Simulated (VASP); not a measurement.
# SrAg4Sb2 (R-3m) in VASP: band structure with PBEsol

Aim: the band structure of SrAg4Sb2 with PBEsol.

Program: VASP 6.6.1. These are calculated values, not measurements. Logs are shortened: lines on timing, memory, paths and dates and some standing lists are left out, and cuts for length are marked.

**1. The structure**

The structure is trigonal, space group R-3m (No. 166). The conventional cell has a = 4.681 Å, b = 4.681 Å, c = 24.864 Å, α = 90.00°, β = 90.00°, γ = 120.00°. Around Sr (site symmetry -3m) lie 6 Sb at 3.33 Å and 8 Ag at 3.55 to 3.73 Å. Ag (site symmetry 3m) has 4 Sb at 2.80 to 3.14 Å and 6 Ag at 2.87 to 2.95 Å as nearest neighbours. Around Ag (site symmetry 3m) lie 3 Sb at 2.77 Å and 4 Ag at 2.87 to 3.15 Å. Sb (site symmetry 3m) is surrounded by 7 Ag at 2.77 to 3.14 Å.

**2. Band structure, PBEsol**

INCAR

```
PREC     = Accurate       # precision mode
ENCUT    = 520            # plane-wave cutoff, eV
EDIFF    = 1E-6           # SCF threshold, eV
ISMEAR   = 1              # smearing method
SIGMA    = 0.1            # smearing width, eV
LREAL    = False          # projectors in reciprocal space
LASPH    = True           # aspherical terms in the spheres
NELM     = 80             # most SCF steps
ALGO     = Normal         # electronic algorithm
ISIF     = 2              # what is computed and relaxed
LWAVE    = False          # write WAVECAR
LCHARG   = False          # write CHGCAR
LMAXMIX  = 4              # l up to which the mixer works
GGA      = PS             # functional
KPAR     = 4
```

KPOINTS

```
regular mesh
0
Gamma
  9 9 9
```

POSCAR

```
SrAg4Sb2                                
1.0
    2.3403919847      1.3512259423      8.2880823827
   -2.3403919847      1.3512259423      8.2880823827
    0.0000000000     -2.7024518848      8.2880823827
  Sr              Ag              Sb            
     1     4     2
Direct
     0.0000000000000000    0.0000000000000000    0.0000000000000000
     0.1426718742302989    0.1426718742302989    0.1426718742302989
     0.8573281257697011    0.8573281257697011    0.8573281257697011
     0.4365828857302683    0.4365828857302683    0.4365828857302683
     0.5634171142697317    0.5634171142697317    0.5634171142697317
     0.2553342722670310    0.2553342722670310    0.2553342722670310
     0.7446657277329689    0.7446657277329689    0.7446657277329689
```

KPOINTS_OPT

```
explicit points
213
Reciprocal
 0.0000000000  0.0000000000  0.0000000000 1
 0.0357142857  0.0000000000  0.0000000000 1
 0.0714285714  0.0000000000  0.0000000000 1
 0.1071428571  0.0000000000  0.0000000000 1
 0.1428571429  0.0000000000  0.0000000000 1
 0.1785714286  0.0000000000  0.0000000000 1
[... 205 lines left out ...]
 0.8618718900  0.3887751100  0.3887751100 1
 0.7689238100  0.2958270300  0.2958270300 1
```

Potentials or basis: VASP PAW PBE potentials, release 64 (Sr_sv, Ag, Sb).

On the command line:

```bash
$ cat potpaw_PBE.64/Sr_sv/POTCAR potpaw_PBE.64/Ag/POTCAR potpaw_PBE.64/Sb/POTCAR > POTCAR
$ mpirun -np 4 vasp_std > vasp.out
```

OUTCAR:

```text
PREC = Accurate
   ENCUT = 520
   EDIFF = 1E-6
   ISMEAR = 1
   LREAL = False
   LASPH = True
   NELM = 80
   ISIF = 2
   GGA = PS

 ion  position               nearest neighbor table
   1  0.000  0.000  0.000-   7 3.33   7 3.33   6 3.33   6 3.33   7 3.33   6 3.33   3 3.55   2 3.55
                             4 3.73   5 3.73   4 3.73   5 3.73   4 3.73   5 3.73
   2  0.143  0.143  0.143-   6 2.80   4 2.87   4 2.87   4 2.87   3 2.95   3 2.95   3 2.95   7 3.14
                             7 3.14   7 3.14   5 3.47   5 3.47   5 3.47   1 3.55
   3  0.857  0.857  0.857-   7 2.80   5 2.87   5 2.87   5 2.87   2 2.95   2 2.95   2 2.95   6 3.14
                             6 3.14   6 3.14   4 3.47   4 3.47   4 3.47   1 3.55
   4  0.437  0.437  0.437-   7 2.77   7 2.77   7 2.77   2 2.87   2 2.87   2 2.87   5 3.15   3 3.47
                             3 3.47   3 3.47   1 3.73   1 3.73   1 3.73
   5  0.563  0.563  0.563-   6 2.77   6 2.77   6 2.77   3 2.87   3 2.87   3 2.87   4 3.15   2 3.47
                             2 3.47   2 3.47   1 3.73   1 3.73   1 3.73
   6  0.255  0.255  0.255-   5 2.77   5 2.77   5 2.77   2 2.80   3 3.14   3 3.14   3 3.14   1 3.33
                             1 3.33   1 3.33
   7  0.745  0.745  0.745-   4 2.77   4 2.77   4 2.77   3 2.80   2 3.14   2 3.14   2 3.14   1 3.33
                             1 3.33   1 3.33

  LATTYP: Found a trigonal (rhomboedric) cell.
 ALAT       =     8.7175429894
 COS(alpha) =     0.8558485536

  Lattice vectors:

 A1 = (   2.3403919847,   1.3512259423,   8.2880823827)
 A2 = (  -2.3403919847,   1.3512259423,   8.2880823827)
 A3 = (   0.0000000000,  -2.7024518848,   8.2880823827)

Analysis of symmetry for initial positions (statically):
=====================================================================
 Subroutine PRICEL returns:
 Original cell was already a primitive cell.

 Routine SETGRP: Setting up the symmetry group for a
 trigonal (rhombohedral) supercell.

 Subroutine GETGRP returns: Found 12 space group operations
 (whereof 12 operations were pure point group operations)
 out of a pool of 12 trial point group operations.

The static configuration has the point symmetry D_3d.

Analysis of symmetry for dynamics (positions and initial velocities):
=====================================================================
 Subroutine PRICEL returns:
 Original cell was already a primitive cell.

 Routine SETGRP: Setting up the symmetry group for a
 trigonal (rhombohedral) supercell.

 Subroutine GETGRP returns: Found 12 space group operations
 (whereof 12 operations were pure point group operations)
 out of a pool of 12 trial point group operations.

The dynamic configuration has the point symmetry D_3d.

 Subroutine INISYM returns: Found 12 space group operations
 (whereof 12 operations are pure point group operations),
 and found     1 'primitive' translations

----------------------------------------------------------------------------------------

                                     Primitive cell

  volume of cell :     157.2613

  direct lattice vectors                    reciprocal lattice vectors
     2.340391985  1.351225942  8.288082383     0.213639426  0.123344780  0.040218390
    -2.340391985  1.351225942  8.288082383    -0.213639426  0.123344780  0.040218390
     0.000000000 -2.702451885  8.288082383     0.000000000 -0.246689560  0.040218390

  length of vectors
     8.717542989  8.717542989  8.717542989     0.249946510  0.249946510  0.249946510

  position of ions in fractional coordinates (direct lattice)
     0.000000000  0.000000000  0.000000000
     0.142671874  0.142671874  0.142671874
     0.857328126  0.857328126  0.857328126
     0.436582886  0.436582886  0.436582886
     0.563417114  0.563417114  0.563417114
     0.255334272  0.255334272  0.255334272
     0.744665728  0.744665728  0.744665728

  ion indices of the primitive-cell ions
   primitive index   ion index
                 1           1
                 2           2
                 3           3
                 4           4
                 5           5
                 6           6
                 7           7

----------------------------------------------------------------------------------------

 KPOINTS: regular mesh

Automatic generation of k-mesh.
 Grid dimensions read from file:
 generate k-points for:    9    9    9

 Generating k-lattice:

  Cartesian coordinates                     Fractional coordinates (reciprocal lattice)
     0.023737714  0.013704976  0.004468710     0.111111111 -0.000000000 -0.000000000
    -0.023737714  0.013704976  0.004468710    -0.000000000  0.111111111 -0.000000000
     0.000000000 -0.027409951  0.004468710     0.000000000  0.000000000  0.111111111

  Length of vectors
     0.027771834  0.027771834  0.027771834

  Shift w.r.t. Gamma in fractional coordinates (k-lattice)
     0.000000000  0.000000000  0.000000000

 Subroutine IBZKPT returns following result:
 ===========================================

 Found     85 irreducible k-points:

 Following reciprocal coordinates:
            Coordinates               Weight
  0.000000  0.000000  0.000000      1.000000
  0.111111  0.000000  0.000000      6.000000
  0.222222 -0.000000 -0.000000      6.000000
  0.333333  0.000000  0.000000      6.000000
  0.444444 -0.000000 -0.000000      6.000000
  0.111111  0.111111  0.000000      6.000000
[... 16 lines left out ...]
 -0.333333  0.333333  0.000000      6.000000
  0.444444  0.444444  0.000000      6.000000
 [... further k-points ...]
   k-points           NKPTS =     85   k-points in BZ     NKDIM =     85   number of bands    NBANDS=     38
   number of dos      NEDOS =    301   number of ions     NIONS =      7
   total plane-waves  NPLWV = 343000
   dimension x,y,z NGX =    70 NGY =   70 NGZ =   70
   dimension x,y,z NGXF=   140 NGYF=  140 NGZF=  140
   ions per type =               1   4   2
   NGX,Y,Z   is equivalent  to a cutoff of  13.35, 13.35, 13.35 a.u.
   NGXF,Y,Z  is equivalent  to a cutoff of  26.70, 26.70, 26.70 a.u.
 SYSTEM =  unknown system
   PREC   = accura    normal or accurate (medium, high low for compatibility)
   ISTART =      0    job   : 0-new  1-cont  2-samecut
   ICHARG =      2    charge: 1-file 2-atom 10-const
   ISPIN  =      1    spin polarized calculation?
   LNONCOLLINEAR =      F non collinear calculations
   LSORBIT =      F    spin-orbit coupling
   LASPH  =      T    aspherical Exc in radial PAW
   ENCUT  =  520.0 eV  38.22 Ry    6.18 a.u.  16.21 16.21 16.21*2*pi/ulx,y,z
   NELM   =     80;   NELMIN=  2; NELMDL= -5     # of ELM steps
   EDIFF  = 0.1E-05   stopping-criterion for ELM
   LREAL  =      F    real-space projection
   EDIFFG = 0.1E-04   stopping-criterion for IOM
   NSW    =      0    number of steps for IOM
   IBRION =     -1    ionic relax: 0-MD 1-quasi-New 2-CG
   NFREE  =      0    steps in history (QN), initial steepest desc. (CG)
   ISIF   =      2    stress and relaxation
   ISYM   =      2    0-nonsym 1-usesym 2-fastsym
   POTIM  = 0.5000    time-step for ionic-motion
   TEBEG  =    0.0;   TEEND  =   0.0 temperature during run
   PSTRESS=    0.0 pullay stress
   NELECT =      64.0000    total number of electrons
   NUPDOWN=      -1.0000    fix difference up-down
   EMIN   =  10.00;   EMAX   =-10.00  energy-range for DOS
   EFERMI =   0.00;   METHOD = LEGACY
   ISMEAR =     1;   SIGMA  =   0.10  broadening in eV -4-tet -1-fermi 0-gaus
   EFERMI_NEDOS =   21; number of points for ismear=-14 and -15
   IALGO  =     38    algorithm
   IMIX   =      4    mixing-type and parameters
     AMIX     =   0.40;   BMIX     =  1.00
     AMIX_MAG =   1.60;   BMIX_MAG =  1.00
  volume/ion in A,a.u.               =      22.47       151.61
  Fermi-wavevector in a.u.,A,eV,Ry     =   1.213186  2.292590 20.025343  1.471821
  Thomas-Fermi vector in A             =   2.348647
   LORBIT       =      0    0 simple, 1 ext, 2 COOP (PROOUT), +10 PAW based schemes
   GGA     = PS    functional components
   LHFCALC =     F    Hartree Fock is set to
   AEXX    =    0.0000 exact exchange contribution
   IVDW    =     0    specifies the selected vdW correction
   LEPSILON=     F    determine dielectric tensor
   LRPA    =     F    only Hartree local field effects (RPA)
 non-spin polarized calculation
 Methfessel and Paxton  Order N= 1 SIGMA  =   0.10
  energy-cutoff  :      520.00
  volume of cell :      157.26
 maximum number of plane-waves:      4254
 NGX is ok and might be reduce to    70
   NGX = 33   NGY = 33   NGZ = 33

 number of electron      64.0000001 magnetization

 Free energy of the ion-electron system (eV)
  ---------------------------------------------------
  ext. energy  EPLUGINS =         0.00000000
  ---------------------------------------------------
  free energy    TOTEN  =       -26.41581879 eV

  energy without entropy =      -26.41594621  energy(sigma->0) =      -26.41586126

 E-fermi :   7.1974     XC(G=0): -10.8456

 val. band max:        7.1728049113   @ k =  -0.3333  -0.4444   0.2222
 cond. band min:       7.2232460693   @ k =  -0.2222   0.4444   0.2222
 fundamental gap:      0.0504411580
 Fermi energy:         7.1974458379

 k-point     1 :       0.0000    0.0000    0.0000
  band No.  band energies     occupation
      1     -28.3144      2.00000
      2     -10.4465      2.00000
      3     -10.3614      2.00000
      4     -10.3614      2.00000
      5      -3.6156      2.00000
      6      -2.8657      2.00000
[... 30 lines left out ...]
     37       9.5530      0.00000
     38      10.8380      0.00000

 k-point     2 :       0.1111    0.0000    0.0000
  band No.  band energies     occupation
      1     -28.3140      2.00000
      2     -10.4428      2.00000
      3     -10.3733      2.00000
      4     -10.3638      2.00000
      5      -3.5265      2.00000
      6      -2.8355      2.00000
[... 30 lines left out ...]
     37       9.9959      0.00000
     38       9.9961      0.00000
[... 859 lines left out ...]
     37      10.9099      0.00000
     38      11.3407      0.00000

 k-point    24 :       0.4444    0.4444    0.0000
  band No.  band energies     occupation
      1     -28.3111      2.00000
      2     -10.4589      2.00000
      3     -10.4148      2.00000
      4     -10.3811      2.00000
      5      -2.6845      2.00000
      6      -2.6537      2.00000
[... 30 lines left out ...]
     37      10.8978      0.00000
     38      11.2296      0.00000

 [... further k-points ...]

------------------------ aborting loop because EDIFF is reached ----------------------------------------

  FORCE on cell =-STRESS in cart. coord.  units (eV):
  Direction    XX          YY          ZZ          XY          YZ          ZX
  --------------------------------------------------------------------------------------
  -------------------------------------------------------------------------------------
  Total        0.0182049      0.0182049      0.0145685      0.0000000     -0.0000000      0.0000000
  in kB        0.1854714      0.1854714      0.1484235      0.0000000     -0.0000000      0.0000000
  external PRESSURE =       0.1731221 kB  Pullay stress =       0.0000000 kB

 VOLUME and BASIS-vectors are now :
 -----------------------------------------------------------------------------
  energy-cutoff  :      520.00
  volume of cell :      157.26
      direct lattice vectors                 reciprocal lattice vectors
     2.340391985  1.351225942  8.288082383     0.213639426  0.123344780  0.040218390
    -2.340391985  1.351225942  8.288082383    -0.213639426  0.123344780  0.040218390
     0.000000000 -2.702451885  8.288082383     0.000000000 -0.246689560  0.040218390

 POSITION                                       TOTAL-FORCE (eV/Angst)
 -----------------------------------------------------------------------------------
      0.00000      0.00000      0.00000         0.000000      0.000000     -0.000000
      0.00000     -0.00000      3.54743         0.000000      0.000000     -0.004509
      0.00000     -0.00000     21.31682         0.000000     -0.000000      0.004509
      0.00000     -0.00000     10.85530         0.000000     -0.000000      0.003860
      0.00000     -0.00000     14.00894         0.000000      0.000000     -0.003860
      0.00000     -0.00000      6.34869         0.000000      0.000000     -0.000450
      0.00000     -0.00000     18.51555         0.000000     -0.000000      0.000450
 -----------------------------------------------------------------------------------
    total drift:                                0.000000     -0.000000      0.000000

  FREE ENERGIE OF THE ION-ELECTRON SYSTEM (eV)
  ---------------------------------------------------
  free  energy   TOTEN  =       -26.4158187872 eV

  energy  without entropy=      -26.4159462095  energy(sigma->0) =      -26.41586126
```

Wall time 23 min (4 MPI ranks of Intel Xeon Platinum 8175M at 2.50GHz (Skylake/Cascade Lake), shared host); peak memory 1 GiB.

Results:

```
Free energy             : -26.4158 eV
Pressure                : 0.0 GPa
Largest force           : 0.005 eV/Å
Band gap along the path : none (metal or under the smearing width)
```

Forces on the atoms (eV/Å):
```
Sr   0.000  0.000  0.000
Ag   0.000  0.000 -0.005
Ag   0.000  0.000  0.005
Ag   0.000  0.000  0.004
Ag   0.000  0.000 -0.004
Sb   0.000  0.000  0.000
Sb   0.000  0.000  0.000
```

Levels at the corners of the path, in eV from the Fermi level:
| point | band 30 | band 31 | band 32 | band 33 | band 34 | band 35 |
| --- | --- | --- | --- | --- | --- | --- |
| Γ | -0.38 | 0.17 | 0.59 | 0.59 | 1.12 | 1.43 |
| L | -2.42 | -2.33 | -0.62 | 0.99 | 1.48 | 1.94 |
| L | -2.42 | -2.33 | -0.62 | 0.99 | 1.48 | 1.94 |
| B1 | -2.68 | -1.53 | -1.49 | 0.06 | 1.90 | 2.77 |
| B | -2.68 | -1.53 | -1.49 | 0.06 | 1.90 | 2.77 |
| Z | -0.32 | 0.49 | 0.49 | 0.50 | 0.97 | 2.37 |
| Z | -0.32 | 0.49 | 0.49 | 0.50 | 0.97 | 2.37 |
| Γ | -0.38 | 0.17 | 0.59 | 0.59 | 1.12 | 1.43 |
| Γ | -0.38 | 0.17 | 0.59 | 0.59 | 1.12 | 1.43 |
| X | -2.69 | -1.62 | -1.45 | 0.10 | 2.06 | 2.64 |
| Q | -2.69 | -1.62 | -1.45 | 0.10 | 2.06 | 2.64 |
| F | -2.02 | -1.73 | -0.87 | -0.43 | 1.13 | 1.25 |
| F | -2.02 | -1.73 | -0.87 | -0.43 | 1.13 | 1.25 |
| P1 | -2.15 | -1.85 | -0.82 | -0.13 | 1.28 | 1.30 |
| P1 | -2.15 | -1.85 | -0.82 | -0.13 | 1.28 | 1.30 |
| Z | -0.32 | 0.49 | 0.49 | 0.50 | 0.97 | 2.37 |
| L | -2.42 | -2.33 | -0.62 | 0.99 | 1.48 | 1.94 |
| P | -2.15 | -1.85 | -0.82 | -0.13 | 1.28 | 1.30 |

Caveat: the PAW data sets were made with another functional, which shifts forces and pressure a little; spin-orbit coupling is left out, which moves the levels of the heavy elements.
